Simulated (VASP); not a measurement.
# BaNiS2 (P4/nmm) in VASP: further runs

The runs below take BaNiS2 through single point, with PBEsol.

Everything below comes from runs of VASP 6.6.1. Logs are shortened: lines on timing, memory, paths and dates and some standing lists are left out, and cuts for length are marked.

## 1. The cell of the first run

Symmetry: P4/nmm, No. 129, tetragonal system. The conventional cell has a = 4.168 Å, b = 4.168 Å, c = 8.349 Å, α = 90.00°, β = 90.00°, γ = 90.00°. Ba (site symmetry 4mm) has 9 S at 2.89 to 3.24 Å and 5 Ni at 3.26 to 3.40 Å within 3.8 Å. Ni (site symmetry 4mm) has 5 S at 2.20 to 2.23 Å within 2.9 Å. S (site symmetry -4m2) has 4 Ni at 2.23 Å and 4 S at 2.95 Å within 3.0 Å. Within 3.0 Å of S (site symmetry 4mm) lie 1 Ni at 2.20 Å and 5 Ba at 2.89 to 2.99 Å.

## 2. Single point, PBEsol (18.13 Å³/atom)

File INCAR:

```
ALGO     = Normal         # electronic algorithm
EDIFF    = 1E-6           # SCF threshold, eV
ENCUT    = 520            # plane-wave cutoff, eV
GGA      = PS             # functional
ISIF     = 2              # what is computed and relaxed
ISMEAR   = 0              # smearing method
LASPH    = True           # aspherical terms in the spheres
LCHARG   = False          # write CHGCAR
LREAL    = False          # projectors in reciprocal space
LWAVE    = False          # write WAVECAR
NBANDS   = 42             # bands
NELM     = 100            # most SCF steps
PREC     = Accurate       # precision mode
SIGMA    = 0.1            # smearing width, eV
```

File KPOINTS:

```
k-points
0
Gamma
  8 8 4
```

File POSCAR:

```
BaNiS2
1.0
    4.1684839142      0.0000000000      0.0000000000
    0.0000000000      4.1684839142      0.0000000000
    0.0000000000      0.0000000000      8.3489008065
Ba Ni S
2 2 4
Direct
    0.5000000000      0.0000000000      0.7971027490
    0.0000000000      0.5000000000      0.2028972510
    0.5000000000      0.0000000000      0.4063763790
    0.0000000000      0.5000000000      0.5936236210
    0.0000000000      0.0000000000      0.5000000000
    0.5000000000      0.5000000000      0.5000000000
    0.5000000000      0.0000000000      0.1433445932
    0.0000000000      0.5000000000      0.8566554068
```

Potentials or basis: VASP PAW PBE potentials, release 64 (Ba_sv, Ni, S).

Command:

```
$ cat potpaw_PBE.64/Ba_sv/POTCAR potpaw_PBE.64/Ni/POTCAR potpaw_PBE.64/S/POTCAR > POTCAR
$ mpirun -np 1 vasp_std > vasp.out
```

OUTCAR:

```text
EDIFF = 1E-6
   ENCUT = 520
   GGA = PS
   ISIF = 2
   ISMEAR = 0
   LASPH = True
   LREAL = False
   NELM = 100
   PREC = Accurate

 ion  position               nearest neighbor table
   1  0.500  0.000  0.797-   7 2.89   8 2.99   8 2.99   8 2.99   8 2.99   5 3.24   5 3.24   6 3.24
                             6 3.24   3 3.26   4 3.40   4 3.40   4 3.40   4 3.40   2 4.49   2 4.49
   2  0.000  0.500  0.203-   8 2.89   7 2.99   7 2.99   7 2.99   7 2.99   5 3.24   6 3.24   6 3.24
                             5 3.24   4 3.26   3 3.40   3 3.40   3 3.40   3 3.40   1 4.49   1 4.49
   3  0.500  0.000  0.406-   7 2.20   6 2.23   5 2.23   6 2.23   5 2.23   1 3.26   2 3.40   2 3.40
                             2 3.40   2 3.40
   4  0.000  0.500  0.594-   8 2.20   6 2.23   5 2.23   5 2.23   6 2.23   2 3.26   1 3.40   1 3.40
                             1 3.40   1 3.40
   5  0.000  0.000  0.500-   3 2.23   4 2.23   4 2.23   3 2.23   2 3.24   1 3.24   1 3.24   2 3.24

   6  0.500  0.500  0.500-   3 2.23   4 2.23   3 2.23   4 2.23   1 3.24   1 3.24   2 3.24   2 3.24

   7  0.500  0.000  0.143-   3 2.20   1 2.89   2 2.99   2 2.99   2 2.99   2 2.99
   8  0.000  0.500  0.857-   4 2.20   2 2.89   1 2.99   1 2.99   1 2.99   1 2.99

  LATTYP: Found a simple tetragonal cell.
 ALAT       =     4.1684839142
 C/A-ratio  =     2.0028626662

  Lattice vectors:

 A1 = (   4.1684839142,   0.0000000000,   0.0000000000)
 A2 = (   0.0000000000,   4.1684839142,   0.0000000000)
 A3 = (   0.0000000000,   0.0000000000,   8.3489008065)

Analysis of symmetry for initial positions (statically):
=====================================================================
 Subroutine PRICEL returns:
 Original cell was already a primitive cell.

 Routine SETGRP: Setting up the symmetry group for a
 simple tetragonal supercell.

 Subroutine GETGRP returns: Found 16 space group operations
 (whereof  8 operations were pure point group operations)
 out of a pool of 16 trial point group operations.

The static configuration has the point symmetry D_2d.
 The point group associated with its full space group is D_4h.

Analysis of symmetry for dynamics (positions and initial velocities):
=====================================================================
 Subroutine PRICEL returns:
 Original cell was already a primitive cell.

 Routine SETGRP: Setting up the symmetry group for a
 simple tetragonal supercell.

 Subroutine GETGRP returns: Found 16 space group operations
 (whereof  8 operations were pure point group operations)
 out of a pool of 16 trial point group operations.

The dynamic configuration has the point symmetry D_2d.
 The point group associated with its full space group is D_4h.

 Subroutine INISYM returns: Found 16 space group operations
 (whereof  8 operations are pure point group operations),
 and found     1 'primitive' translations

----------------------------------------------------------------------------------------

                                     Primitive cell

  volume of cell :     145.0727

  direct lattice vectors                    reciprocal lattice vectors
     4.168483914  0.000000000  0.000000000     0.239895372  0.000000000  0.000000000
     0.000000000  4.168483914  0.000000000     0.000000000  0.239895372  0.000000000
     0.000000000  0.000000000  8.348900806     0.000000000  0.000000000  0.119776246

  length of vectors
     4.168483914  4.168483914  8.348900806     0.239895372  0.239895372  0.119776246

  position of ions in fractional coordinates (direct lattice)
     0.500000000  0.000000000  0.797102749
     0.000000000  0.500000000  0.202897251
     0.500000000  0.000000000  0.406376379
     0.000000000  0.500000000  0.593623621
     0.000000000  0.000000000  0.500000000
     0.500000000  0.500000000  0.500000000
     0.500000000  0.000000000  0.143344593
     0.000000000  0.500000000  0.856655407

  ion indices of the primitive-cell ions
   primitive index   ion index
                 1           1
                 2           2
                 3           3
                 4           4
                 5           5
                 6           6
                 7           7
                 8           8

----------------------------------------------------------------------------------------

 KPOINTS: k-points

Automatic generation of k-mesh.
 Grid dimensions read from file:
 generate k-points for:    8    8    4

 Generating k-lattice:

  Cartesian coordinates                     Fractional coordinates (reciprocal lattice)
     0.029986922  0.000000000  0.000000000     0.125000000  0.000000000  0.000000000
     0.000000000  0.029986922  0.000000000     0.000000000  0.125000000  0.000000000
     0.000000000  0.000000000  0.029944062     0.000000000  0.000000000  0.250000000

  Length of vectors
     0.029986922  0.029986922  0.029944062

  Shift w.r.t. Gamma in fractional coordinates (k-lattice)
     0.000000000  0.000000000  0.000000000

 Subroutine IBZKPT returns following result:
 ===========================================

 Found     45 irreducible k-points:

 Following reciprocal coordinates:
            Coordinates               Weight
  0.000000  0.000000  0.000000      1.000000
  0.125000  0.000000  0.000000      4.000000
  0.250000  0.000000  0.000000      4.000000
  0.375000  0.000000  0.000000      4.000000
  0.500000  0.000000  0.000000      2.000000
  0.125000  0.125000  0.000000      4.000000
[... 16 lines left out ...]
  0.375000  0.125000  0.250000     16.000000
  0.500000  0.125000  0.250000      8.000000
 [... further k-points ...]
   k-points           NKPTS =     45   k-points in BZ     NKDIM =     45   number of bands    NBANDS=     42
   number of dos      NEDOS =    301   number of ions     NIONS =      8
   total plane-waves  NPLWV =  65536
   dimension x,y,z NGX =    32 NGY =   32 NGZ =   64
   dimension x,y,z NGXF=    64 NGYF=   64 NGZF=  128
   ions per type =               2   2   4
   NGX,Y,Z   is equivalent  to a cutoff of  12.76, 12.76, 12.74 a.u.
   NGXF,Y,Z  is equivalent  to a cutoff of  25.52, 25.52, 25.49 a.u.
 SYSTEM =  unknown system
   PREC   = accura    normal or accurate (medium, high low for compatibility)
   ISTART =      0    job   : 0-new  1-cont  2-samecut
   ICHARG =      2    charge: 1-file 2-atom 10-const
   ISPIN  =      1    spin polarized calculation?
   LNONCOLLINEAR =      F non collinear calculations
   LSORBIT =      F    spin-orbit coupling
   LASPH  =      T    aspherical Exc in radial PAW
   ENCUT  =  520.0 eV  38.22 Ry    6.18 a.u.   7.75  7.75 15.52*2*pi/ulx,y,z
   NELM   =    100;   NELMIN=  2; NELMDL= -5     # of ELM steps
   EDIFF  = 0.1E-05   stopping-criterion for ELM
   LREAL  =      F    real-space projection
[... 7 lines left out ...]
   TEBEG  =    0.0;   TEEND  =   0.0 temperature during run
   PSTRESS=    0.0 pullay stress
   NELECT =      64.0000    total number of electrons
   NUPDOWN=      -1.0000    fix difference up-down
   EMIN   =  10.00;   EMAX   =-10.00  energy-range for DOS
   EFERMI =   0.00;   METHOD = LEGACY
   ISMEAR =     0;   SIGMA  =   0.10  broadening in eV -4-tet -1-fermi 0-gaus
   EFERMI_NEDOS =   21; number of points for ismear=-14 and -15
   IALGO  =     38    algorithm
   IMIX   =      4    mixing-type and parameters
     AMIX     =   0.40;   BMIX     =  1.00
     AMIX_MAG =   1.60;   BMIX_MAG =  1.00
  volume/ion in A,a.u.               =      18.13       122.37
  Fermi-wavevector in a.u.,A,eV,Ry     =   1.246253  2.355077 21.131850  1.553147
  Thomas-Fermi vector in A             =   2.380439
   LORBIT       =      0    0 simple, 1 ext, 2 COOP (PROOUT), +10 PAW based schemes
   GGA     = PS    functional components
   LHFCALC =     F    Hartree Fock is set to
   AEXX    =    0.0000 exact exchange contribution
   IVDW    =     0    specifies the selected vdW correction
   LEPSILON=     F    determine dielectric tensor
   LRPA    =     F    only Hartree local field effects (RPA)
 non-spin polarized calculation
 Gauss-broadening in eV      SIGMA  =   0.10
  energy-cutoff  :      520.00
  volume of cell :      145.07
 maximum number of plane-waves:      3944
 NGX is ok and might be reduce to    32
   NGX = 15   NGY = 15   NGZ = 31

 number of electron      64.0000025 magnetization

 Free energy of the ion-electron system (eV)
  ---------------------------------------------------
  ext. energy  EPLUGINS =         0.00000000
  ---------------------------------------------------
  free energy    TOTEN  =       -43.36257830 eV

  energy without entropy =      -43.34369227  energy(sigma->0) =      -43.35313529

 E-fermi :   6.0989     XC(G=0): -10.9854

 val. band max:        6.0868540404   @ k =   0.0000   0.0000   0.5000
 cond. band min:       6.1113585188   @ k =   0.3750   0.0000   0.5000
 fundamental gap:      0.0245044784
 Fermi energy:         6.0988638322

 k-point     1 :       0.0000    0.0000    0.0000
  band No.  band energies     occupation
      1     -20.3856      2.00000
      2     -20.3311      2.00000
      3      -9.8167      2.00000
      4      -6.9255      2.00000
      5      -6.6376      2.00000
      6      -6.3087      2.00000
[... 34 lines left out ...]
     41      10.5471      0.00000
     42      11.1058      0.00000

 k-point     2 :       0.1250    0.0000    0.0000
  band No.  band energies     occupation
      1     -20.3758      2.00000
      2     -20.3253      2.00000
      3      -9.7245      2.00000
      4      -7.0677      2.00000
      5      -6.8714      2.00000
      6      -6.5810      2.00000
[... 34 lines left out ...]
     41      10.9568      0.00000
     42      11.1182      0.00000

 k-point     3 :       0.2500    0.0000    0.0000
  band No.  band energies     occupation
      1     -20.3511      2.00000
      2     -20.3123      2.00000
      3      -9.4573      2.00000
      4      -7.4454      2.00000
      5      -7.3551      2.00000
      6      -6.9308      2.00000
[... 897 lines left out ...]
      4      -8.0312      2.00000
      5      -7.3587      2.00000
      6      -7.1809      2.00000
[... 34 lines left out ...]
     41      11.6375      0.00000
     42      12.3758      0.00000

 k-point    24 :       0.5000    0.1250    0.2500
  band No.  band energies     occupation
      1     -20.2982      2.00000
      2     -20.2982      2.00000
      3      -8.5330      2.00000
      4      -8.5330      2.00000
      5      -7.3579      2.00000
      6      -7.3579      2.00000
[... 34 lines left out ...]
     41      12.1705      0.00000
     42      12.1705      0.00000

 [... further k-points ...]
[... 5 lines left out ...]
  --------------------------------------------------------------------------------------
  -------------------------------------------------------------------------------------
  Total       12.0718273     12.0718273     12.1085378      0.0000000      0.0000000     -0.0000000
  in kB      133.3208386    133.3208386    133.7262678      0.0000000      0.0000000     -0.0000000
  external PRESSURE =     133.4559816 kB  Pullay stress =       0.0000000 kB

 VOLUME and BASIS-vectors are now :
 -----------------------------------------------------------------------------
  energy-cutoff  :      520.00
  volume of cell :      145.07
      direct lattice vectors                 reciprocal lattice vectors
     4.168483914  0.000000000  0.000000000     0.239895372  0.000000000  0.000000000
     0.000000000  4.168483914  0.000000000     0.000000000  0.239895372  0.000000000
     0.000000000  0.000000000  8.348900806     0.000000000  0.000000000  0.119776246

 POSITION                                       TOTAL-FORCE (eV/Angst)
 -----------------------------------------------------------------------------------
      2.08424      0.00000      6.65493        -0.000000     -0.000000     -0.031836
      0.00000      2.08424      1.69397        -0.000000      0.000000      0.031836
      2.08424      0.00000      3.39280        -0.000000     -0.000000     -0.009567
      0.00000      2.08424      4.95610         0.000000      0.000000      0.009567
      0.00000      0.00000      4.17445        -0.000000      0.000000      0.000000
      2.08424      2.08424      4.17445        -0.000000     -0.000000      0.000000
      2.08424      0.00000      1.19677        -0.000000     -0.000000      0.044883
      0.00000      2.08424      7.15213        -0.000000     -0.000000     -0.044883
 -----------------------------------------------------------------------------------
    total drift:                                0.000000      0.000000      0.000000

  FREE ENERGIE OF THE ION-ELECTRON SYSTEM (eV)
  ---------------------------------------------------
  free  energy   TOTEN  =       -43.3625783013 eV

  energy  without entropy=      -43.3436922692  energy(sigma->0) =      -43.35313529
```

Run time: 2.8 min. Hardware: 1 thread of AMD EPYC 9R45 (Zen 5), shared host; peak memory 0.37 GiB.

Results:

```yaml
Free_energy: -43.3626 eV
Pressure: 13.3 GPa
Largest_force: 0.045 eV/Å
Band_gap_on_the_k_mesh: zero (bands 32 and 33 overlap by 0.44 eV)
```

Forces on the atoms (eV/Å):
```
Ba   0.000  0.000 -0.032
Ba   0.000  0.000  0.032
Ni   0.000  0.000 -0.010
Ni   0.000  0.000  0.010
S    0.000  0.000  0.000
S    0.000  0.000  0.000
S    0.000  0.000  0.045
S    0.000  0.000 -0.045
```

Caveat: the cell stands under pressure; the PAW data sets were made with another functional, which shifts forces and pressure a little; spin-orbit coupling is left out, which moves the levels of the heavy elements; the run has no spin polarisation.

## 3. Single point, PBEsol (18.75 Å³/atom)

This run uses another cell than the first one, of 18.75 Å³/atom.

File INCAR:

```
ALGO = Normal ; EDIFF = 1E-7
ENCUT = 520 ; GGA = PS
ISIF = 2 ; ISMEAR = 0
LASPH = True ; LCHARG = False
LREAL = False ; LWAVE = False
NBANDS = 42 ; NELM = 60
PREC = Accurate ; SIGMA = 0.1
```

KPOINTS is that of step 2.

File POSCAR:

```
BaNiS2
1.0
    4.2140097729      0.0000000000      0.0000000000
    0.0000000000      4.2140097729      0.0000000000
    0.0000000000      0.0000000000      8.4479863670
Ba Ni S
2 2 4
Direct
    0.5000000000      0.0000000000      0.7982416591
    0.0000000000      0.5000000000      0.2017583409
    0.5000000000      0.0000000000      0.4081341426
    0.0000000000      0.5000000000      0.5918658574
    0.0000000000      0.0000000000      0.5000000000
    0.5000000000      0.5000000000      0.5000000000
    0.5000000000      0.0000000000      0.1462033874
    0.0000000000      0.5000000000      0.8537966126
```

Potentials or basis: VASP PAW PBE potentials, release 64 (Ba_sv, Ni, S).

Command:

```
$ cat potpaw_PBE.64/Ba_sv/POTCAR potpaw_PBE.64/Ni/POTCAR potpaw_PBE.64/S/POTCAR > POTCAR
$ mpirun -np 1 vasp_std > vasp.out
```

Wall time 3 min (1 thread of AMD EPYC 9R45 (Zen 5), shared host); peak memory 0.37 GiB.

Results (log left out):

```
Free energy            : -43.7141 eV
Pressure               : 9.4 GPa
Largest force          : 0.038 eV/Å
Band gap on the k mesh : zero (bands 32 and 33 overlap by 0.36 eV)
```

Forces on the atoms (eV/Å):
```
Ba   0.000  0.000 -0.033
Ba   0.000  0.000  0.033
Ni   0.000  0.000 -0.006
Ni   0.000  0.000  0.006
S    0.000  0.000  0.000
S    0.000  0.000  0.000
S    0.000  0.000  0.038
S    0.000  0.000 -0.038
```

Levels at points of the mesh, in eV from the Fermi level:
```csv
k point,band 28,band 29,band 30,band 31,band 32,band 33,band 34,band 35,band 36,band 37
"(0.00, 0.00, 0.00)",-1.03,-0.86,-0.86,-0.28,0.30,0.30,0.76,1.17,1.38,3.07
"(0.50, 0.00, 0.00)",-1.60,-1.31,-1.31,-0.43,-0.43,0.06,0.06,4.27,4.27,5.13
"(0.50, 0.50, 0.00)",-1.69,-1.32,-1.32,-0.75,-0.75,2.03,2.03,3.25,3.25,5.73
"(0.00, 0.00, 0.50)",-1.03,-0.34,-0.27,-0.27,-0.02,-0.02,0.14,1.75,1.94,2.07
"(0.50, 0.00, 0.50)",-1.65,-0.83,-0.83,-0.39,-0.39,-0.02,-0.02,4.46,4.46,4.57
"(0.50, 0.50, 0.50)",-1.56,-0.95,-0.95,-0.60,-0.60,2.03,2.03,4.14,4.14,4.37
```

Caveat: the cell stands under pressure; the PAW data sets were made with another functional, which shifts forces and pressure a little; spin-orbit coupling is left out, which moves the levels of the heavy elements; the run has no spin polarisation. With open d or f shells a metallic result of PBEsol can be an artefact of self-interaction; +U or a hybrid may open a gap.

[end of part 1 of 2]

The gap in the log of VASP goes by the Fermi energy; the results here count the filled bands.